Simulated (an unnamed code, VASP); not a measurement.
**CoSi2 in two plane-wave programs**

Aim: how closely do two programs agree when they are given the same cell, functional and k mesh? The structure shown is the start of the unnamed-code relaxation below; VASP solves that cell, so the two are compared at the walk's first step.

Main program and level: unnamed code; plane waves, with VASP 6.6.1 beside it; PBEsol.

## (1) Set-up

Symmetry: R-3m, No. 166, trigonal system. Conventional cell: a = 3.606 Å, b = 3.606 Å, c = 9.464 Å, α = 90.00°, β = 90.00°, γ = 120.00°. Nearest to Si lie 4 Co at 2.25 to 2.31 Å and 3 Si at 2.55 Å. Nearest to Co lie 8 Si at 2.25 to 2.31 Å. Farther neighbours are not listed.

Structure file:

```cif
data_structure
_symmetry_space_group_name_H-M 'P 1'
_symmetry_Int_Tables_number 1
_cell_length_a 3.7798
_cell_length_b 3.7798
_cell_length_c 3.7798
_cell_angle_alpha 56.986
_cell_angle_beta 56.986
_cell_angle_gamma 56.986
_cell_volume 35.53
loop_
_atom_site_label
_atom_site_type_symbol
_atom_site_fract_x
_atom_site_fract_y
_atom_site_fract_z
_atom_site_occupancy
Si1 Si 0.24431 0.24431 0.24431 1
Si2 Si 0.75569 0.75569 0.75569 1
Co3 Co 0.00000 0.00000 0.00000 1
```

## (2) the unnamed code: relaxation, PBEsol

The unnamed code runs on its PAW soft_1 files.

The two programs are compared at the cell with which this relaxation starts, whose forces are those of its first step.

input.yaml reads:

```yaml
crystal:
  lattice:
    - [0.1213117435, 2.6713357665, 2.6713357665]
    - [2.6713357665, 0.1213117435, 2.6713357665]
    - [2.6713357665, 2.6713357665, 0.1213117435]
  atoms:
    - { symbol: Si, position: [0.2443116314, 0.2443116314, 0.2443116314] }
    - { symbol: Si, position: [0.7556883686, 0.7556883686, 0.7556883686] }
    - { symbol: Co, position: [0.0, 0.0, 0.0] }
  conventional_axes: [[-1, 1, 0], [0, -1, 1], [1, 1, 1]]
kpoints:
  mp_grid: { grid: [16, 16, 16] }
hamiltonian:
  xc: pbesol
  pseudopotentials: { kind: paw, paw: { folder: soft_1 }, xc_functional: pbe }
scf:
  occupations: { method: methfessel_paxton, width: 0.2 }
output:
  forces: true
  stress: true
  eigenvalues: true
relax:
  adjacent_minimum: "off"
  f_tol: 0.001
  max_steps: 60
  cell: { stress_tol: 0.01, fix: [a, b, gamma] }
```

The run is started by

```
> dft run input.yaml --threads 4 --pin off --max-ram 10240MiB --backend cpu --events-out ev --progress --plain --runs-dir out
```

Numbers of over 12 decimals in the logs are rounded to 6 here.

Log:

```text
Engine: dft, x86_64-unknown-linux-gnu
Pseudopotentials: kind: paw
Pseudopotential: Si, paw, valence charge 4, recommended cutoff 420 eV (normal), soft_1/Si.paw
Pseudopotential: Co, paw, valence charge 17, recommended cutoff 420 eV (normal), soft_1/Co.paw
Functional definition: PBEsol
  exchange = pbesol_x
  correlation = pbesol_c
Crystal: 3 atoms, lattice volume = 35.530 Å³
Basis set: ecut = 420 eV, 683 PW (Γ), exchange–correlation on 54×54×54 points (8 copies of the dense FFT grid, shifted against one another)
Bands: 17, of which v1, the nominal top of the filled ones, is band 13 counted from 1 (12 counted from 0)
Symmetry: 12 space group operations
Space group: R-3m (ITA 166), of the structure as read, at distance tolerance 3.3e-5 Å
k-points: 417 of 4096
Non-local potential: Si, projectors of the file, l = 0: 2, l = 1: 2, l = 2: 1
Non-local potential: Co, projectors of the file, l = 0: 3, l = 1: 2, l = 2: 3, l = 3: 1
PAW form: soft (Blöchl's): semilocal exchange-correlation on the pseudo side does not see the compensation charge
PAW frozen core: Si, regenerated for the run's functional, and the local potential with it (the file was generated under x = pbe(κ = 0.804, μ = 0.219515), c = pbe(β = 0.066725))
PAW frozen core: Co, regenerated for the run's functional, and the local potential with it (the file was generated under x = pbe(κ = 0.804, μ = 0.219515), c = pbe(β = 0.066725))
PAW one-centre angular grid: Si, 110 points (default); XC on 64 Gauss nodes
PAW one-centre angular grid: Co, 590 points (default); XC on 64 Gauss nodes
Initial density: superposition of atomic densities (chi_scale 0.1, normalization cell, long waves kept (reshape's long-wave potential 0.00 eV rms))
Initial wavefunctions: pseudopotential atomic-orbital guess
Functional: x = pbesol(κ = 0.804, μ = 0.123457), c = pbesol(β = 0.046)
SCF iter   1: F=—  HF=-6338.746857 eV  |F-HF|=—  |Δ(HF+E_count)|=         —  Δρ=1.34e-1  dr2=7.14e0  ethr=3.10e-3  ⟨swp⟩=5.1  Hψ=36365  notcnv=0
preconditioner: auto → Kerker (q_TF=auto, 2.573 Å⁻¹)  [metal: Δε(μ)=0.011 eV  Ē_g=9.265 eV  σ=0.200 eV  W_gap=0.05  n_scr=14 (ndim 8)  ℏωp=25.7 eV  f_vac=0.000  D(μ)=0.82/eV (n_scr^D=2)]
SCF iter   2: F=—  HF=-6338.065699 eV  |F-HF|=—  |Δ(HF+E_count)|=   6.81e-1  S|Δr|=    0.00e0  Δρ=5.92e-2  dr2=1.91e0  ethr=3.10e-3  ⟨swp⟩=2.8  Hψ=14832  notcnv=0  defer=92
SCF iter   3: F=—  HF=-6337.612611 eV  |F-HF|=—  |Δ(HF+E_count)|=   4.53e-1  S|Δr|=    0.00e0  Δρ=2.10e-2  dr2=2.15e-1  ethr=3.10e-3  ⟨swp⟩=2.2  Hψ=12328  notcnv=0  defer=92
SCF iter   4: F=—  HF=-6337.585723 eV  |F-HF|=—  |Δ(HF+E_count)|=   2.69e-2  S|Δr|=    0.00e0  Δρ=9.79e-3  dr2=2.42e-2  ethr=8.62e-4  ⟨swp⟩=1.2  Hψ=10489  notcnv=0  defer=83
SCF iter   5: F=—  HF=-6337.585188 eV  |F-HF|=—  |Δ(HF+E_count)|=   5.35e-4  S|Δr|=    0.00e0  Δρ=3.46e-3  dr2=5.29e-3  ethr=9.66e-5  ⟨swp⟩=1.1  Hψ=7360  notcnv=0  defer=83
SCF iter   6: F=—  HF=-6337.584426 eV  |F-HF|=—  |Δ(HF+E_count)|=   7.62e-4  S|Δr|=    0.00e0  Δρ=9.84e-4  dr2=5.13e-4  ethr=2.11e-5  ⟨swp⟩=1.0  Hψ=7061  notcnv=0  defer=83
SCF iter   7: F=—  HF=-6337.584377 eV  |F-HF|=—  |Δ(HF+E_count)|=   4.92e-5  S|Δr|=    0.00e0  Δρ=1.34e-4  dr2=1.04e-5  ethr=2.05e-6  ⟨swp⟩=2.1  Hψ=10532  notcnv=0  defer=83
SCF iter   8: F=—  HF=-6337.584372 eV  |F-HF|=—  |Δ(HF+E_count)|=   4.85e-6  S|Δr|=    0.00e0  Δρ=1.61e-5  dr2=1.07e-7  ethr=4.14e-8  ⟨swp⟩=2.1  Hψ=9109  notcnv=0  defer=83
SCF iter   9: F=-6337.584372 eV  HF=-6337.584372 eV  |F-HF|=2.64e-9  |Δ(HF+E_count)|=   1.37e-8  S|Δr|=    0.00e0  Δρ=4.19e-6  dr2=4.71e-9  ethr=4.00e-10  ⟨swp⟩=6.2  Hψ=34444  notcnv=0
SCF 1 converged in 9 iterations: F = -6337.584372 eV  dr2 = 4.71e-9
  greatest PAW one-centre occupation: 1.001 electrons in one spin orbital (limit 2), on the Co atom at site 2 (counted from 0), in its partial waves of l = 1
relax step   1: F+E_penalty+E_count = -6337.58437185 eV  Δ(F+E_penalty+E_count) = +0.000e0 eV  max|allowed force component| = 7.110e-2 eV/Å  Δτ_max = 0.0000 Å  P = +12.003 GPa  Ω = 35.530 Å³  fix = [a, b, gamma]  reactions: a +16.687, b +16.687 GPa  (9 SCF iters, dr2 threshold 1.00e-7 eV, accepted)
[...]
relax step   2: F+E_penalty+E_count = -6337.58763976 eV  Δ(F+E_penalty+E_count) = -3.268e-3 eV  max|allowed force component| = 5.997e-2 eV/Å  Δτ_max = 0.0056 Å  P = +10.918 GPa  Ω = 35.695 Å³  energy of the carried Pulay correction = -5.993e-5 eV  fix = [a, b, gamma]  reactions: a +15.692, b +15.692 GPa  (5 SCF iters, dr2 threshold 3.00e-7 eV, accepted)
[...]
relax step   3: F+E_penalty+E_count = -6337.59028540 eV  Δ(F+E_penalty+E_count) = -2.646e-3 eV  max|allowed force component| = 1.141e-3 eV/Å  Δτ_max = 0.0148 Å  P = +9.298 GPa  Ω = 35.950 Å³  energy of the carried Pulay correction = -1.525e-4 eV  fix = [a, b, gamma]  reactions: a +13.876, b +13.876 GPa  (5 SCF iters, dr2 threshold 3.00e-7 eV, accepted)
[...]
relax step   4: F+E_penalty+E_count = -6337.59028878 eV  Δ(F+E_penalty+E_count) = -3.388e-6 eV  max|allowed force component| = 4.410e-4 eV/Å  Δτ_max = 0.0006 Å  P = +9.174 GPa  Ω = 35.970 Å³  energy of the carried Pulay correction = -1.598e-4 eV  fix = [a, b, gamma]  reactions: a +13.762, b +13.762 GPa  (4 SCF iters, dr2 threshold 5.09e-8 eV, accepted)
[...]
relax step   5: F+E_penalty+E_count = -6337.59044168 eV  Δ(F+E_penalty+E_count) = -1.529e-4 eV  max|allowed force component| = 4.533e-4 eV/Å  Δτ_max = 0.0000 Å  P = +9.173 GPa  Ω = 35.970 Å³  fix = [a, b, gamma]  reactions: a +13.761, b +13.761 GPa  stress off target by 3.81e-3 GPa on what of the cell is left free  SCF on the basis re-selected at this cell (its energy is not comparable with the rows above)  (7 SCF iters)
basis re-selected at this cell: Δ(F+E_penalty+E_count) = -1.529e-4 eV, ΔP = -0.001 GPa vs the last step (what re-selecting the basis moved, of the pressure what is left beyond the Pulay correction that the steps carried, after the strain that the cell walked since its last selection, with what the two solves' SCF thresholds leave and, on support functions, any second-order correction that the steps lacked; it is no m [...]
SCF converged after 7 iterations
Stability not checked: this state was not tested for a lower state beside it, because cold or Methfessel-Paxton smearing, or corrected tetrahedra, fill the levels in a way that the test cannot read (fill_not_monotonic; see scf.lower_state_search)
Free energy (F): -6337.590442 eV
Harris-Foulkes:  -6337.590442 eV  (|F-HF|=1.82e-12)
Internal energy: -6337.590301 eV  (E = F + TS)
E sigma→0 (E₀):  -6337.590406 eV
Entropy (-TS):   -0.000141 eV (-0.047 meV/atom)
Fermi energy:    13.898176 eV
Step filling:    the computed levels leave a gap of 0.0038 eV = 0.0 smearing widths at the electron count; against every level under it full and every level over it empty, smearing changes F+E_penalty+E_count by -0.671 meV and its σ→0 estimate by -0.636 meV
--- Per-component energies (eV) ---
  E_band       = -262.630184
  E_kinetic    = 388.917009
  E_local      = -3834.207575  (includes V_loc(G=0)·N_el)
  E_nonlocal   = 482.393636
  E_hartree    = 1742.910639
  E_xc         = -210.099634
  E_vxc        = -222.839828  (∫ρ·V_xc dr)
  E_paw        = -2537.178846  (= ΣΔE_a)
  E_vpaw       = -562.714786  (= ΣTr[D̂ρ^β])
  E_aug_tail   = 0.000053  (compensation charges beyond the density's cutoff)
  E_ewald      = -2370.577123
  E_core_change = 0.251541  (= ΣΔE_core)
  E_smearing   = -0.000141  (= −TS)
  E_closure    = -0.000000  (closes the sum)
  Σ components = -6337.590442   (vs F -6337.590442, Δ=0.00e0)
--- Forces (eV/Å), atoms counted from 1 ---
  atom   1  Si    -0.00045326    -0.00045326    -0.00045326
  atom   2  Si     0.00045326     0.00045326     0.00045326
  atom   3  Co     0.00000000     0.00000000     0.00000000
  max |Σ_I F_I| component: 1.85e-17 eV/Å
--- Stress (GPa, compression-positive) ---
        9.172725      -4.588270      -4.588270
       -4.588270       9.172725      -4.588270
       -4.588270      -4.588270       9.172725
  P = ⅓ Tr σ = 9.1727 GPa (91.727 kbar)
--- Band table (eV; the first three rows and the last of 417) ---
  k-point 0: bands = [... 9 lower, 11.7545, 14.5589, 16.9582, 17.0136, 17.7182, 17.7182, 17.8745, 17.8745]
  k-point 1: bands = [... 9 lower, 11.7372, 14.6278, 16.2116, 16.7578, 17.2236, 17.6577, 18.4034, 18.9275]
  k-point 2: bands = [... 9 lower, 11.6964, 14.7209, 15.0319, 16.4906, 16.7040, 18.0457, 18.5004, 19.0043]
  k-point 416: bands = [... 9 lower, 11.9535, 11.9535, 13.6612, 13.6612, 17.7087, 18.0398, 18.0398, 19.2699]
--- Relaxed structure (4 steps of the walk, 4 accepted, 1 SCFs on fresh bases) ---
  F+E_penalty+E_count = -6337.59044168 eV   max|allowed force component| = 4.533e-4 eV/Å   (the final SCF, on the basis selected at the relaxed cell)
  cell:  # Å, volume = 35.9702 Å³
    - [0.143866, 2.693890, 2.693890]
    - [2.693890, 0.143866, 2.693890]
    - [2.693890, 2.693890, 0.143866]
  atoms:
    - { symbol: Si, position: [0.242081, 0.242081, 0.242081] }
    - { symbol: Si, position: [0.757919, 0.757919, 0.757919] }
    - { symbol: Co, position: [-1.15896812042925e-19, 3.9431116844973764e-19, -1.7258658765322072e-19] }
```

The job ended after 59 s (4 threads of Intel Xeon at 2.50GHz (Skylake/Cascade Lake), shared host; peak memory 0.57 GiB).

## (3) VASP: single point, PBEsol, start cell, pair 1

The same cell, functional, mesh and smearing now go to VASP, with its own data sets.

Lines of VASP's logs that name or quote its potential files are left out.

INCAR reads:

```
SYSTEM = CoSi2
PREC = Accurate
ENCUT = 520
EDIFF = 1E-06
NELM = 120
ISMEAR = 1
SIGMA = 0.2
LREAL = .FALSE.
ALGO = Normal
GGA = PS
NBANDS = 14
LASPH = .TRUE.
LORBIT = 11
LWAVE = .FALSE.
LCHARG = .FALSE.
ISIF = 2
GGA_COMPAT = .FALSE.
KPAR = 2
```

POSCAR reads:

```
CoSi2
1.0
    0.1213120000      2.6713360000      2.6713360000
    2.6713360000      0.1213120000      2.6713360000
    2.6713360000      2.6713360000      0.1213120000
Si Co
2 1
Direct
    0.2443116598      0.2443116598      0.2443116598
    0.7556883402      0.7556883402      0.7556883402
    0.0000000000      0.0000000000      0.0000000000
```

KPOINTS reads:

```
Automatic mesh
0
Gamma
16 16 16
0 0 0
```

Potentials, in the order of the species: Si and Co (PBE family, release 64).

The run is started by

```
> mpirun -np 2 vasp_std
```

Log:

```text
[banner, memory and clock lines left out]
running    2 mpi-ranks, on    1 nodes
 distrk:  each k-point on    1 cores,    2 groups
 distr:  one band on    1 cores,    1 groups

 POSCAR found type information on POSCAR SiCo
 POSCAR found :  2 types and       3 ions
|                                                                             |
|               ----> ADVICE to this user running VASP <----                  |
|                                                                             |
|     You enforced a specific xc type in the INCAR file but a different       |
|     [... a line on the potential file left out ...]
|     I HOPE YOU KNOW WHAT YOU ARE DOING!                                     |
|                                                                             |

 LDA part: xc-table for (Slater+PW92), standard interpolation
 POSCAR, INCAR and KPOINTS ok, starting setup
 FFT: planning ... GRIDC
 FFT: planning ... GRID_SOFT
 FFT: planning ... GRID
 WAVECAR not read
 entering main loop
       N       E                     dE             d eps       ncg     rms          rms(c)
DAV:   1     0.658939175385E+02    0.65894E+02   -0.70150E+03 11724   0.118E+03
DAV:   2    -0.186992570957E+02   -0.84593E+02   -0.77143E+02 12246   0.231E+02
DAV:   3    -0.224044534997E+02   -0.37052E+01   -0.36080E+01 15384   0.544E+01
DAV:   4    -0.224745661419E+02   -0.70113E-01   -0.70009E-01 13812   0.713E+00
DAV:   5    -0.224766544758E+02   -0.20883E-02   -0.20880E-02 15624   0.129E+00    0.162E+01
DAV:   6    -0.256036857443E+02   -0.31270E+01   -0.29990E+01 13366   0.120E+02    0.166E+01
DAV:   7    -0.208901686457E+02    0.47135E+01   -0.13530E+01 14848   0.949E+01    0.396E+00
DAV:   8    -0.208810423922E+02    0.91263E-02   -0.88402E-01 14232   0.657E+00    0.194E+00
DAV:   9    -0.208436624850E+02    0.37380E-01   -0.93071E-02 14558   0.635E+00    0.455E-01
DAV:  10    -0.208433198706E+02    0.34261E-03   -0.68399E-03 17002   0.116E+00    0.106E-01
DAV:  11    -0.208431833372E+02    0.13653E-03   -0.58375E-04 16454   0.472E-01    0.398E-02
DAV:  12    -0.208431883521E+02   -0.50149E-05   -0.30527E-05 13956   0.537E-02    0.165E-02
DAV:  13    -0.208431882328E+02    0.11926E-06   -0.16356E-06 12944   0.116E-02
   1 F= -.20843188E+02 E0= -.20843191E+02  d E =0.842845E-05
```

From OUTCAR (step 3):

```text
ion  position               nearest neighbor table
   1  0.244  0.244  0.244-   3 2.25   3 2.25   3 2.25   3 2.31   2 2.55   2 2.55   2 2.55   2 2.68
                             2 2.68   2 2.68
   2  0.756  0.756  0.756-   3 2.25   3 2.25   3 2.25   3 2.31   1 2.55   1 2.55   1 2.55   1 2.68
                             1 2.68   1 2.68
   3  0.000  0.000  0.000-   2 2.25   2 2.25   1 2.25   1 2.25   2 2.25   1 2.25   2 2.31   1 2.31

  LATTYP: Found a trigonal (rhomboedric) cell.
 ALAT       =     3.7797868526
 COS(alpha) =     0.5448506617

 Subroutine GETGRP returns: Found 12 space group operations
 (whereof 12 operations were pure point group operations)

The static configuration has the point symmetry D_3d.

 Found    417 irreducible k-points:

   k-points           NKPTS =    417   k-points in BZ     NKDIM =    417   number of bands    NBANDS=     14

   dimension x,y,z NGX =    28 NGY =   28 NGZ =   28
   dimension x,y,z NGXF=    56 NGYF=   56 NGZF=   56

   ENCUT  =  520.0 eV  38.22 Ry    6.18 a.u.   7.03  7.03  7.03*2*pi/ulx,y,z

   NELECT =      17.0000    total number of electrons

 k-points in reciprocal lattice and weights: Automatic mesh
   0.00000000  0.00000000  0.00000000       0.000
   0.06250000  0.00000000 -0.00000000       0.001
   0.12500000  0.00000000 -0.00000000       0.001
   0.18750000  0.00000000 -0.00000000       0.001
   0.25000000  0.00000000 -0.00000000       0.001
   0.31250000  0.00000000  0.00000000       0.001
   0.37500000  0.00000000 -0.00000000       0.001
   0.43750000 -0.00000000 -0.00000000       0.001
   0.50000000  0.00000000 -0.00000000       0.001
[...]
-0.43750000  0.50000000  0.43750000       0.001
   0.50000000  0.50000000  0.50000000       0.000

 average (electrostatic) potential at core
       1 -78.0067       2 -78.0067       3 -77.1188

 E-fermi :  11.1006

 k-point     1 :       0.0000    0.0000    0.0000
  band No.  band energies     occupation
    ...
      2       6.3794      2.00000
      3       6.7941      2.00000
      4       6.7941      2.00000
      5       8.9205      2.00000
      6       8.9205      2.00000
      7      12.0948     -0.00000
      8      14.2186     -0.00000
      9      14.3508     -0.00000
     10      14.9948     -0.00000
     11      14.9948     -0.00000
    ...

 k-point     2 :       0.0625    0.0000   -0.0000
  band No.  band energies     occupation
    ...
      2       6.3822      2.00000
      3       6.6835      2.00000
      4       6.8136      2.00000
      5       8.8946      2.00000
      6       8.9021      2.00000
      7      12.1593     -0.00000
      8      13.4539     -0.00000
      9      14.0118     -0.00000
     10      14.4178     -0.00000
     11      14.9445     -0.00000
    ...

 k-point     3 :       0.1250    0.0000   -0.0000
  band No.  band energies     occupation
    ...
      2       6.1977      2.00000
      3       6.5642      2.00000
      4       6.8680      2.00000
      5       8.8276      2.00000
      6       8.8577      2.00000
      7      12.2276     -0.00000
      8      12.2497     -0.00000
      9      13.7338     -0.00000
     10      13.8720     -0.00000
     11      15.3998      0.00000
    ...

  Total        2.6825697      2.6825697      2.6825697     -1.0383959     -1.0383959     -1.0383959
  in kB      120.9660920    120.9660920    120.9660920    -46.8247626    -46.8247626    -46.8247626
  external PRESSURE =     120.9660920 kB  Pullay stress =       0.0000000 kB

  energy-cutoff  :      520.00
  volume of cell :       35.53
      direct lattice vectors                 reciprocal lattice vectors
     0.121312000  2.671336000  2.671336000    -0.200429901  0.191723271  0.191723271
     2.671336000  0.121312000  2.671336000     0.191723271 -0.200429901  0.191723271
     2.671336000  2.671336000  0.121312000     0.191723271  0.191723271 -0.200429901

 POSITION                                       TOTAL-FORCE (eV/Angst)
 -----------------------------------------------------------------------------------
      1.33492      1.33492      1.33492        -0.071855     -0.071855     -0.071855
      4.12907      4.12907      4.12907         0.071855      0.071855      0.071855
      0.00000      0.00000      0.00000         0.000000     -0.000000     -0.000000
 -----------------------------------------------------------------------------------
    total drift:                               -0.000000      0.000000      0.000000

  FREE ENERGIE OF THE ION-ELECTRON SYSTEM (eV)
  ---------------------------------------------------
  free  energy   TOTEN  =       -20.8431882328 eV

  energy  without entropy=      -20.8431966613  energy(sigma->0) =      -20.84319104

 total charge
# of ion       s       p       d       tot
------------------------------------------
    1        0.719   0.926   0.000   1.644
    2        0.719   0.926   0.000   1.644
    3        0.583   0.813   7.687   9.084
--------------------------------------------------
tot          2.021   2.665   7.687  12.372

[... 3 further parts left out ...]
```

This run has no spin polarisation, so a moment on Co, if there is one, isn't seen. Its electron count is odd, so without a moment it is a metal by construction.

## (4) Comparison

Known differences besides the potentials themselves: the data sets hold 25 valence electrons in the unnamed code (on its PAW soft_1 files) and 17 in VASP; the cutoff is 420 eV in the unnamed code and 520 eV in VASP; the unnamed code makes its cores anew for this functional, VASP keeps those of its PBE data sets. Total energies have different zeros and are not compared.

Forces (eV/Å; atoms numbered as in POSCAR):

```csv
atom,"unnamed code x, y, z","VASP x, y, z"
Si1,"-0.071, -0.071, -0.071","-0.072, -0.072, -0.072"
Si2,"0.071, 0.071, 0.071","0.072, 0.072, 0.072"
Co3,"0.000, 0.000, 0.000","0.000, 0.000, 0.000"
```

The forces differ by 0.6 meV/Å r.m.s., which is 1.1 % of the r.m.s. force of 0.059 eV/Å (both taken over all components).

[end of part 1 of 2]

[Lines on the potential files, build, host, timing and source positions are cut from VASP's logs without a mark.]

[Logs are printed without paths, hosts, clocks, repeated set-up lines and the standing remarks that a program may print on its own settings, such as how far it seeks lower states.]

[Hosts, paths, dates, database ids (printed as entryN), source tags and the programs' standing remarks are cut or masked in the printed files.]

[VASP runs that did not converge can be left out without a line of their own.]
